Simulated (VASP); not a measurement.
# Si (P6/mmm) in VASP: a series of runs

Si is run at these levels: PBE; tasks: single point.

Program: VASP 6.6.1. These are calculated values, not measurements. Logs are shortened: lines on timing, memory, paths and dates and some standing lists are left out, and cuts for length are marked.

### Step 1. The cell of the first run

It takes space group P6/mmm (No. 191, hexagonal). Conventional cell: a = 2.578 Å, b = 2.578 Å, c = 2.500 Å, α = 90.00°, β = 90.00°, γ = 120.00°. Within 3.3 Å of Si (site symmetry 6/mmm) lie 8 Si at 2.50 to 2.58 Å.

### Step 2. Single point, PBE (strained)

INCAR reads:

```
PREC = Accurate
ENCUT = 520
EDIFF = 1E-7
ISMEAR = 0
SIGMA = 0.1
LREAL = F
LASPH = T
NELM = 60
ALGO = Normal
ISIF = 2
LWAVE = F
LCHARG = T
GGA = PE
LELF = T
LVHAR = T
NBANDS = 8
```

KPOINTS reads:

```
regular mesh
0
Gamma
  18 18 16
```

POSCAR reads:

```
Si
1.0
    2.5775135019      0.0000000000      0.0000000000
   -1.2887567510      2.2321921712      0.0000000000
    0.0000000000      0.0000000000      2.4998474826
Si
1
Direct
    0.0000000000      0.0000000000      0.0000000000
```

Potentials or basis: VASP PAW PBE potentials, release 64 (Si).

Command:

```sh
$ cat potpaw_PBE.64/Si/POTCAR > POTCAR
$ mpirun -np 1 vasp_std > vasp.out
```

OUTCAR:

```text
PREC = Accurate
   ENCUT = 520
   EDIFF = 1E-7
   ISMEAR = 0
   LREAL = F
   LASPH = T
   NELM = 60
   ISIF = 2
   GGA = PE

 ion  position               nearest neighbor table
   1  0.000  0.000  0.000-

  LATTYP: Found a hexagonal cell.
 ALAT       =     2.5775135019
 C/A-ratio  =     0.9698678516

  Lattice vectors:

 A1 = (   2.5775135019,   0.0000000000,   0.0000000000)
 A2 = (  -1.2887567510,   2.2321921712,   0.0000000000)
 A3 = (   0.0000000000,   0.0000000000,   2.4998474826)

Analysis of symmetry for initial positions (statically):
=====================================================================
 Subroutine PRICEL returns:
 Original cell was already a primitive cell.

 Routine SETGRP: Setting up the symmetry group for a
 hexagonal supercell.

 Subroutine GETGRP returns: Found 24 space group operations
 (whereof 24 operations were pure point group operations)
 out of a pool of 24 trial point group operations.

The static configuration has the point symmetry D_6h.

Analysis of symmetry for dynamics (positions and initial velocities):
=====================================================================
 Subroutine PRICEL returns:
 Original cell was already a primitive cell.

 Routine SETGRP: Setting up the symmetry group for a
 hexagonal supercell.

 Subroutine GETGRP returns: Found 24 space group operations
 (whereof 24 operations were pure point group operations)
 out of a pool of 24 trial point group operations.

The dynamic configuration has the point symmetry D_6h.

 Subroutine INISYM returns: Found 24 space group operations
 (whereof 24 operations are pure point group operations),
 and found     1 'primitive' translations

----------------------------------------------------------------------------------------

                                     Primitive cell

  volume of cell :      14.3829

  direct lattice vectors                    reciprocal lattice vectors
     2.577513502  0.000000000  0.000000000     0.387970810  0.223995051  0.000000000
    -1.288756751  2.232192171  0.000000000     0.000000000  0.447990103  0.000000000
     0.000000000  0.000000000  2.499847483     0.000000000  0.000000000  0.400024404

  length of vectors
     2.577513502  2.577513502  2.499847483     0.447990103  0.447990103  0.400024404

  position of ions in fractional coordinates (direct lattice)
[... 77 lines left out ...]
   EDIFF  = 0.1E-06   stopping-criterion for ELM
   LREAL  =      F    real-space projection
   EDIFFG = 0.1E-05   stopping-criterion for IOM
   NSW    =      0    number of steps for IOM
   IBRION =     -1    ionic relax: 0-MD 1-quasi-New 2-CG
   NFREE  =      0    steps in history (QN), initial steepest desc. (CG)
   ISIF   =      2    stress and relaxation
   ISYM   =      2    0-nonsym 1-usesym 2-fastsym
   POTIM  = 0.5000    time-step for ionic-motion
   TEBEG  =    0.0;   TEEND  =   0.0 temperature during run
   PSTRESS=    0.0 pullay stress
   NELECT =       4.0000    total number of electrons
   NUPDOWN=      -1.0000    fix difference up-down
   EMIN   =  10.00;   EMAX   =-10.00  energy-range for DOS
   EFERMI =   0.00;   METHOD = LEGACY
   ISMEAR =     0;   SIGMA  =   0.10  broadening in eV -4-tet -1-fermi 0-gaus
   EFERMI_NEDOS =   21; number of points for ismear=-14 and -15
   IALGO  =     38    algorithm
   IMIX   =      4    mixing-type and parameters
     AMIX     =   0.40;   BMIX     =  1.00
     AMIX_MAG =   1.60;   BMIX_MAG =  1.00
  volume/ion in A,a.u.               =      14.38        97.06
  Fermi-wavevector in a.u.,A,eV,Ry     =   1.068594  2.019350 15.536405  1.141894
  Thomas-Fermi vector in A             =   2.204247
   LORBIT       =      0    0 simple, 1 ext, 2 COOP (PROOUT), +10 PAW based schemes
   GGA     = PE    functional components
   LHFCALC =     F    Hartree Fock is set to
   AEXX    =    0.0000 exact exchange contribution
   IVDW    =     0    specifies the selected vdW correction
   LEPSILON=     F    determine dielectric tensor
   LRPA    =     F    only Hartree local field effects (RPA)
 non-spin polarized calculation
 Gauss-broadening in eV      SIGMA  =   0.10
  energy-cutoff  :      520.00
  volume of cell :       14.38
 maximum number of plane-waves:       405
 NGX is ok and might be reduce to    20
   NGX =  9   NGY =  9   NGZ =  9

 number of electron       4.0000001 magnetization

 Free energy of the ion-electron system (eV)
  ---------------------------------------------------
  ext. energy  EPLUGINS =         0.00000000
  ---------------------------------------------------
  free energy    TOTEN  =        -5.10033224 eV

  energy without entropy =       -5.09893006  energy(sigma->0) =       -5.09963115

 E-fermi :   9.9604     XC(G=0): -11.1468

 val. band max:        9.9179534202   @ k =   0.3333   0.2222   0.4375
 cond. band min:      10.0019623505   @ k =   0.2222   0.1111   0.2500
 fundamental gap:      0.0840089303
 Fermi energy:         9.9604203663

 k-point     1 :       0.0000    0.0000    0.0000
  band No.  band energies     occupation
      1      -4.3849      2.00000
      2      17.1278      0.00000
      3      17.1650      0.00000
      4      21.1313      0.00000
      5      21.1313      0.00000
      6      22.6265      0.00000
      7      22.6265      0.00000
      8      28.1050      0.00000
[... 243 lines left out ...]
 k-point    24 :       0.3889    0.1111    0.0000
  band No.  band energies     occupation
      1       1.5209      2.00000
      2       4.6686      2.00000
      3      12.1556      0.00000
      4      20.3986      0.00000
      5      21.9794      0.00000
      6      25.4065      0.00000
      7      26.5227      0.00000
      8      29.4874      0.00000

 [... further k-points ...]

------------------------ aborting loop because EDIFF is reached ----------------------------------------

  FORCE on cell =-STRESS in cart. coord.  units (eV):
  Direction    XX          YY          ZZ          XY          YZ          ZX
  --------------------------------------------------------------------------------------
  -------------------------------------------------------------------------------------
  Total        0.7254577      0.7254577      0.0408926     -0.0000000      0.0000000      0.0000000
  in kB       80.8121433     80.8121433      4.5552206     -0.0000000      0.0000000      0.0000000
  external PRESSURE =      55.3931690 kB  Pullay stress =       0.0000000 kB

 VOLUME and BASIS-vectors are now :
 -----------------------------------------------------------------------------
  energy-cutoff  :      520.00
  volume of cell :       14.38
      direct lattice vectors                 reciprocal lattice vectors
     2.577513502  0.000000000  0.000000000     0.387970810  0.223995051  0.000000000
    -1.288756751  2.232192171  0.000000000     0.000000000  0.447990103  0.000000000
     0.000000000  0.000000000  2.499847483     0.000000000  0.000000000  0.400024404

 POSITION                                       TOTAL-FORCE (eV/Angst)
 -----------------------------------------------------------------------------------
      0.00000      0.00000      0.00000        -0.000000      0.000000      0.000000
 -----------------------------------------------------------------------------------
    total drift:                                0.000000      0.000000      0.000000

  FREE ENERGIE OF THE ION-ELECTRON SYSTEM (eV)
  ---------------------------------------------------
  free  energy   TOTEN  =        -5.1003322449 eV

  energy  without entropy=       -5.0989300558  energy(sigma->0) =       -5.09963115
```

OSZICAR:

```text
N       E                     dE             d eps       ncg     rms          rms(c)
DAV:   1    -0.236416107416E+01   -0.23642E+01   -0.18311E+03  5768   0.380E+02
DAV:   2    -0.508876366073E+01   -0.27246E+01   -0.26253E+01  7712   0.307E+01
DAV:   3    -0.510650682983E+01   -0.17743E-01   -0.17735E-01  6040   0.260E+00
DAV:   4    -0.510652706106E+01   -0.20231E-04   -0.20231E-04  8776   0.950E-02
DAV:   5    -0.510652706687E+01   -0.58040E-08   -0.56190E-08  6120   0.848E-04    0.310E+00
DAV:   6    -0.510294722325E+01    0.35798E-02   -0.12274E-03  6384   0.185E-01    0.177E+00
DAV:   7    -0.510032843173E+01    0.26188E-02   -0.29952E-03  6080   0.295E-01    0.164E-01
DAV:   8    -0.510033239564E+01   -0.39639E-05   -0.41552E-05  7576   0.466E-02    0.203E-02
DAV:   9    -0.510033260936E+01   -0.21372E-06   -0.14735E-06  6960   0.843E-03    0.155E-03
DAV:  10    -0.510033229053E+01    0.31883E-06   -0.16969E-07  6864   0.208E-03    0.423E-04
DAV:  11    -0.510033224491E+01    0.45619E-07   -0.72533E-09  3464   0.651E-04
   1 F= -.51003322E+01 E0= -.50996312E+01  d E =-.140219E-02
```

stdout:

```text
POSCAR found type information on POSCAR Si
 POSCAR found :  1 types and       1 ions
 scaLAPACK will be used
 LDA part: xc-table for (Slater+PW92), standard interpolation
 POSCAR, INCAR and KPOINTS ok, starting setup
 FFT: planning ... GRIDC
 FFT: planning ... GRID_SOFT
 FFT: planning ... GRID
 WAVECAR not read
 entering main loop
```

It took 24 s on 1 thread of Intel Xeon Platinum 8375C at 2.90GHz (Ice Lake), shared host; peak memory 0.14 GiB.

Results:

* Free energy: -5.1003 eV
* Pressure: 5.5 GPa
* Band gap on the k mesh: zero (band 2 reaches 17.13 eV, above the bottom of band 3 at 5.33 eV)

Levels at points of the mesh, in eV from the Fermi level:
| k point | band 1 | band 2 | band 3 | band 4 | band 5 | band 6 | band 7 |
| --- | --- | --- | --- | --- | --- | --- | --- |
| (0.00, 0.00, 0.00) | -14.35 | 7.17 | 7.20 | 11.17 | 11.17 | 12.67 | 12.67 |
| (0.50, 0.00, 0.00) | -7.48 | -6.93 | 5.63 | 6.76 | 12.42 | 14.48 | 17.09 |
| (0.00, 0.00, 0.50) | -9.72 | -7.40 | 14.58 | 14.58 | 15.18 | 15.18 | 17.24 |
| (0.50, 0.00, 0.50) | -3.30 | -2.04 | -1.96 | 1.37 | 9.07 | 12.58 | 12.88 |

Caveat: the cell differs from its parent crystal (strained).

### Step 3. Single point, PBE (strained)

INCAR reads:

```
SYSTEM = Si
ALGO = Normal ; EDIFF = 1E-7
ENCUT = 520 ; GGA = PE
ISIF = 2 ; ISMEAR = 0
LASPH = .TRUE. ; LCHARG = .FALSE.
LREAL = .FALSE. ; LWAVE = .FALSE.
NBANDS = 8 ; NELM = 80
PREC = Accurate ; SIGMA = 0.1
```

KPOINTS reads:

```
k-points
0
G
  18 18 16
  0 0 0
```

POSCAR reads:

```
Si
1.0
    2.5972461893      0.0000000000      0.0000000000
   -1.2986230947      2.2492811798      0.0000000000
    0.0000000000      0.0000000000      2.5924097629
Si
1
Direct
    0.0000000000      0.0000000000      0.0000000000
```

Potentials or basis: VASP PAW PBE potentials, release 64 (Si).

Command:

```sh
$ cat potpaw_PBE.64/Si/POTCAR > POTCAR
$ mpirun -np 1 vasp_std > vasp.out
```

It took 19 s on 1 thread of Intel Xeon Platinum 8375C at 2.90GHz (Ice Lake), shared host; peak memory 0.14 GiB.

It converged, with:

- Free energy: -5.0908 eV
- Pressure: -0.3 GPa
- Band gap on the k mesh: zero (band 2 reaches 15.58 eV, above the bottom of band 3 at 4.97 eV)

Stress tensor (GPa, compression positive):
```
  4.72   0.00   0.00
  0.00   4.72   0.00
  0.00   0.00 -10.35
```

Levels at points of the mesh, in eV from the Fermi level:
| k point | band 1 | band 2 | band 3 | band 4 | band 5 |
| --- | --- | --- | --- | --- | --- |
| (0.00, 0.00, 0.00) | -13.87 | 6.10 | 6.82 | 11.16 | 11.16 |
| (0.50, 0.00, 0.00) | -7.12 | -6.56 | 5.75 | 6.95 | 11.18 |
| (0.00, 0.00, 0.50) | -9.83 | -7.03 | 14.04 | 14.04 | 14.93 |
| (0.50, 0.00, 0.50) | -3.40 | -2.36 | -1.65 | 1.63 | 8.69 |

Caveat: the cell differs from its parent crystal (strained).

### Step 4. Single point, PBE (strained)

INCAR reads:

```
SYSTEM = Si
  PREC = Accurate
  ENCUT = 520
  EDIFF = 1E-7
  ISMEAR = 0
  SIGMA = 0.1
  LREAL = .False.
  LASPH = .True.
  NELM = 60
  ALGO = Normal
  ISIF = 2
  LWAVE = .False.
  LCHARG = .False.
  GGA = PE
  NBANDS = 8
```

KPOINTS reads:

```
regular mesh
0
Gamma
  18 18 16
  0 0 0
```

POSCAR reads:

```
Si
1.0
    2.6882838467      0.0000000000      0.0000000000
   -1.3441419234      2.3281221038      0.0000000000
    0.0000000000      0.0000000000      2.6041002827
Si
1
Direct
    0.0000000000      0.0000000000      0.0000000000
```

Command:

```sh
$ cat potpaw_PBE.64/Si/POTCAR > POTCAR
$ mpirun -np 1 vasp_std > vasp.out
```

Run time: 19 s. Hardware: 1 thread of Intel Xeon Platinum 8375C at 2.90GHz (Ice Lake), shared host; peak memory 0.14 GiB.

Results (log left out):

- Free energy: -5.0833 eV
- Pressure: -6.9 GPa
- Band gap on the k mesh: zero (band 2 reaches 14.94 eV, above the bottom of band 3 at 4.35 eV)

Stress tensor (GPa, compression positive):
```
 -4.97   0.00   0.00
  0.00  -4.97   0.00
  0.00   0.00 -10.77
```

Levels at points of the mesh, in eV from the Fermi level:
```
           k point  band 1  band 2  band 3  band 4  band 5  band 6
(0.00, 0.00, 0.00)  -13.24    6.50    7.13    9.79    9.79   12.15
(0.50, 0.00, 0.00)   -7.18   -6.15    5.02    6.65   10.92   13.86
(0.00, 0.00, 0.50)   -9.18   -6.54   12.62   12.62   14.42   14.42
(0.50, 0.00, 0.50)   -2.95   -2.44   -1.75    1.89    7.95   11.43
```

Caveat: the cell differs from its parent crystal (strained).

### Step 5. Single point, PBE

This run uses another cell than the first one, of 14.67 Å³/atom, 1.020 times its volume.

INCAR reads:

```
SYSTEM = Si
PREC = Accurate
ENCUT = 500
EDIFF = 1E-6
ISMEAR = 0
SIGMA = 0.1
LREAL = .FALSE.
LASPH = .TRUE.
NELM = 120
ALGO = Normal
ISIF = 2
LWAVE = .FALSE.
LCHARG = .FALSE.
GGA = PE
NBANDS = 8
GGA_COMPAT = .FALSE.
```

KPOINTS reads:

```
regular mesh
0
G
  6 6 8
  0 0 0
```

POSCAR reads:

```
Si
1.0
    2.6205428149      0.0000000000      0.0000000000
   -1.3102714075      2.2694566494      0.0000000000
    0.0000000000      0.0000000000      2.4663543900
Si
1
Direct
    0.0000000000      0.0000000000      0.0000000000
```

Command:

```sh
$ cat potpaw_PBE.64/Si/POTCAR > POTCAR
$ mpirun -np 1 vasp_std > vasp.out
```

It took 3.9 s on 1 thread of Intel Xeon 8259CL, shared host; peak memory 0.11 GiB.

The run converged. Its results:

* Free energy: -5.0280 eV
* Pressure: 2.3 GPa
* Band gap on the k mesh: zero (band 2 reaches 17.19 eV, above the bottom of band 3 at 5.10 eV)

Stress tensor (GPa, compression positive):
```
-1.04  0.00  0.00
 0.00 -1.04  0.00
 0.00  0.00  8.90
```

Levels at points of the mesh, in eV from the Fermi level:
```tsv
k point	band 1	band 2	band 3	band 4	band 5	band 6	band 7
(0.00, 0.00, 0.00)	-14.58	7.07	7.57	9.94	9.94	11.84	11.84
(0.50, 0.00, 0.00)	-8.07	-7.26	4.72	6.08	12.46	14.73	16.56
(0.00, 0.00, 0.50)	-9.68	-7.65	13.56	13.56	14.59	14.59	16.12
(0.50, 0.00, 0.50)	-3.39	-2.55	-2.33	1.03	8.39	11.99	12.01
```

Caveat: the k points lie up to 0.46 Å⁻¹ apart.

### Step 6. Overview

| cell | k mesh | cutoff (eV) | gap on the mesh (eV) | pressure (GPa) |
| --- | --- | --- | --- | --- |
| a = 2.578, b = 2.578, c = 2.500 Å, angles 90.0, 90.0, 120.0°, 1 atom | 18 × 18 × 16 | 520 | none | 5.5 |
| a = 2.597, b = 2.597, c = 2.592 Å, angles 90.0, 90.0, 120.0°, 1 atom | 18 × 18 × 16 | 520 | none | -0.3 |
| a = 2.688, b = 2.688, c = 2.604 Å, angles 90.0, 90.0, 120.0°, 1 atom | 18 × 18 × 16 | 520 | none | -6.9 |
| a = 2.621, b = 2.621, c = 2.466 Å, angles 90.0, 90.0, 120.0°, 1 atom | 6 × 6 × 8 | 500 | none | 2.3 |

Alike in all rows: task single point; level PBE; potentials or basis VASP PAW PBE potentials, release 64 (Si); no spin polarisation; smearing gaussian 0.1 eV.

Caveats: some runs use coarse meshes.

Absolute energies hang on the potentials; compare differences alone.
